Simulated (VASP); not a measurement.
# Ta2O5 (C2) in VASP: notebook, part 3 of 3

VASP 6.6.1. Earlier steps stand in the parts before.

### 5 Single point, r2SCAN (atoms displaced along a vibrational mode)

File POSCAR:

```
Ta2O5
1.0
    3.0140615553     -2.5646497160      0.0080547645
    3.0140615553      2.5646497160      0.0080547645
   -2.7406136253      0.0000000000      5.0749196123
Ta O
2 5
Direct
    0.2266989195      0.1494346886      0.2886539737
    0.8505653114      0.7733010805      0.7113460263
    0.6307022058      0.2107449807      0.6443444704
    0.2229995992      0.1340499682      0.9582106720
    0.2843627835      0.7156372165      0.5000000000
    0.8659500318      0.7770004008      0.0417893280
    0.7892550193      0.3692977942      0.3556555296
```

File INCAR.step1:

```
PREC = Accurate
ENCUT = 520
ISMEAR = 0
SIGMA = 0.05
LREAL = F
LASPH = T
NELM = 100
NBANDS = 35
GGA = PE
ALGO = Normal
EDIFF = 1E-4
LWAVE = T
LCHARG = F
```

File INCAR.step2:

```
PREC = Accurate
ENCUT = 520
EDIFF = 1E-6
ISMEAR = 0
SIGMA = 0.05
LREAL = F
LASPH = T
NELM = 100
ALGO = Normal
ISIF = 2
LWAVE = F
LCHARG = T
METAGGA = R2SCAN
LMIXTAU = T
LELF = T
LVHAR = T
NBANDS = 35
ISTART = 1
```

File KPOINTS:

```
Automatic mesh
0
Gamma
  6 6 6
```

Potentials or basis: VASP PAW PBE potentials, release 64 (Ta_pv, O).

The run is started by

```
> cat potpaw_PBE.64/Ta_pv/POTCAR potpaw_PBE.64/O/POTCAR > POTCAR
> cp INCAR.step1 INCAR
> mpirun -np 1 vasp_std > vasp.out
> cp INCAR.step2 INCAR
> mpirun -np 1 vasp_std > vasp.out
```

OUTCAR:

```text
PREC = Accurate
   ENCUT = 520
   EDIFF = 1E-6
   ISMEAR = 0
   LREAL = F
   LASPH = T
   NELM = 100
   ISIF = 2
   METAGGA = R2SCAN
   ISTART = 1

 ion  position               nearest neighbor table
   1  0.227  0.149  0.289-   4 1.88   7 1.91   6 1.98   3 2.06   5 2.13   7 2.37   5 2.38   2 3.01
                             2 3.37   2 3.37   2 3.38
   2  0.851  0.773  0.711-   6 1.88   3 1.91   4 1.98   7 2.06   5 2.13   3 2.37   5 2.38   1 3.01
                             1 3.37   1 3.37   1 3.38
   3  0.631  0.211  0.644-   2 1.91   1 2.06   2 2.37
   4  0.223  0.134  0.958-   1 1.88   2 1.98
   5  0.284  0.716  0.500-   2 2.13   1 2.13   2 2.38   1 2.38
   6  0.866  0.777  0.042-   2 1.88   1 1.98
   7  0.789  0.369  0.356-   1 1.91   2 2.06   1 2.37

  LATTYP: Found a base centered monoclinic cell.
 ALAT       =     6.0281446361
 B/A-ratio  =     0.8508918982
 C/A-ratio  =     0.9567867228
 COS(beta)  =    -0.4728168814

  Lattice vectors:

 A1 = (   3.0140615553,  -2.5646497160,   0.0080547645)
 A2 = (   3.0140615553,   2.5646497160,   0.0080547645)
 A3 = (  -2.7406136253,   0.0000000000,   5.0749196123)

Analysis of symmetry for initial positions (statically):
[... 191 lines left out ...]
 k-point     1 :       0.0000    0.0000    0.0000
  band No.  band energies     occupation
      1     -33.3044      2.00000
      2     -33.0829      2.00000
      3     -32.9495      2.00000
      4     -32.9365      2.00000
      5     -32.8589      2.00000
      6     -32.6895      2.00000
[... 901 lines left out ...]
     34      10.1499      0.00000
     35      10.7465      0.00000

 [... further k-points ...]

------------------------ aborting loop because EDIFF is reached ----------------------------------------

  FORCE on cell =-STRESS in cart. coord.  units (eV):
  Direction    XX          YY          ZZ          XY          YZ          ZX
  --------------------------------------------------------------------------------------
  -------------------------------------------------------------------------------------
  Total        0.4177719      1.0381801      2.5701567      0.0000000      0.0000000      0.2329128
  in kB        8.5189124     21.1698419     52.4088390      0.0000000      0.0000000      4.7493947
  external PRESSURE =      27.3658644 kB  Pullay stress =       0.0000000 kB

 VOLUME and BASIS-vectors are now :
 -----------------------------------------------------------------------------
  energy-cutoff  :      520.00
  volume of cell :       78.57
      direct lattice vectors                 reciprocal lattice vectors
     3.014061555 -2.564649716  0.008054765     0.165650051 -0.194958398  0.089456154
     3.014061555  2.564649716  0.008054765     0.165650051  0.194958398  0.089456154
    -2.740613625  0.000000000  5.074919612    -0.000525830  0.000000000  0.196763492

 POSITION                                       TOTAL-FORCE (eV/Angst)
 -----------------------------------------------------------------------------------
      0.34260     -0.19816      1.46793         0.103823      0.108839      1.302815
      2.94491     -0.19816      3.62310        -0.103823      0.108839     -1.302815
      0.77027     -1.07704      3.27677         0.113757      0.136423      0.085224
     -1.54992     -0.22812      4.86572         0.086257     -0.349238     -0.066220
      1.64375      1.10607      2.54551         0.000000      0.207951      0.000000
      4.83743     -0.22812      0.22531        -0.086257     -0.349238      0.066220
      2.51724     -1.07704      1.81426        -0.113757      0.136423     -0.085224
 -----------------------------------------------------------------------------------
    total drift:                               -0.000000     -0.001071     -0.000000

  FREE ENERGIE OF THE ION-ELECTRON SYSTEM (eV)
  ---------------------------------------------------
  free  energy   TOTEN  =      -145.6384180841 eV

  energy  without entropy=     -145.6384180841  energy(sigma->0) =     -145.63841808
```

OSZICAR.step1:

```text
N       E                     dE             d eps       ncg     rms          rms(c)
DAV:   1     0.467503885939E+03    0.46750E+03   -0.29692E+04  4760   0.152E+03
DAV:   2    -0.476989799890E+02   -0.51520E+03   -0.49804E+03  5797   0.430E+02
DAV:   3    -0.802161484644E+02   -0.32517E+02   -0.32332E+02  5327   0.109E+02
DAV:   4    -0.806478068360E+02   -0.43166E+00   -0.43047E+00  6186   0.135E+01
DAV:   5    -0.806534241982E+02   -0.56174E-02   -0.56149E-02  5652   0.148E+00    0.472E+01
DAV:   6    -0.659169234898E+02    0.14737E+02   -0.68583E+01  5308   0.521E+01    0.166E+01
DAV:   7    -0.654903451947E+02    0.42658E+00   -0.48466E+00  5400   0.134E+01    0.128E+01
DAV:   8    -0.653887187409E+02    0.10163E+00   -0.74647E-01  5563   0.701E+00    0.373E+00
DAV:   9    -0.653513646278E+02    0.37354E-01   -0.80173E-02  5667   0.231E+00    0.691E-01
DAV:  10    -0.653500508644E+02    0.13138E-02   -0.11265E-02  5823   0.677E-01    0.201E-01
DAV:  11    -0.653504124563E+02   -0.36159E-03   -0.16493E-03  5705   0.298E-01    0.681E-02
DAV:  12    -0.653504346244E+02   -0.22168E-04   -0.21658E-04  3850   0.135E-01
   1 F= -.65350435E+02 E0= -.65350435E+02  d E =-.739068E-21
```

Wall time 7.2 min (1 thread of AMD EPYC 9R45 (Zen 5), shared host); peak memory 0.27 GiB.

Results:

```
Free energy            : -145.6384 eV
Pressure               : 2.7 GPa
Largest force          : 1.311 eV/Å
Band gap on the k mesh : 2.81 eV (least direct gap 3.29 eV)
```

Forces in eV/Å, atoms in the order of the input:
```
Ta   0.104  0.109  1.303
Ta  -0.104  0.109 -1.303
O    0.114  0.136  0.085
O    0.086 -0.349 -0.066
O    0.000  0.208  0.000
O   -0.086 -0.349  0.066
O   -0.114  0.136 -0.085
```

Caveat: the cell differs from its parent crystal (atoms displaced along a vibrational mode); the PAW data sets were made with another functional, which shifts forces and pressure a little; spin-orbit coupling is left out, which moves the levels of the heavy elements.

### 6 The runs side by side

| cell | gap on the mesh (eV) | pressure (GPa) | largest force (eV/Å) |
| --- | --- | --- | --- |
| as given, atomic positions A | 2.83 | 2.5 | 0.92 |
| as given, atomic positions B | 2.85 | 1.6 | 0.32 |
| as given, atomic positions C | 2.71 | 0.3 | 1.52 |
| as given, atomic positions D | 2.81 | 2.7 | 1.31 |

Alike in all rows: task single point; level r2SCAN; potentials or basis VASP PAW PBE potentials, release 64 (Ta_pv, O); no spin polarisation; k mesh 6 × 6 × 6; cutoff (eV) 520; smearing gaussian 0.05 eV.

Caveats: the PAW data sets were made with another functional, which shifts forces and pressure a little; spin-orbit coupling is left out, which moves the levels of the heavy elements.

Absolute energies hang on the potentials; compare differences alone.
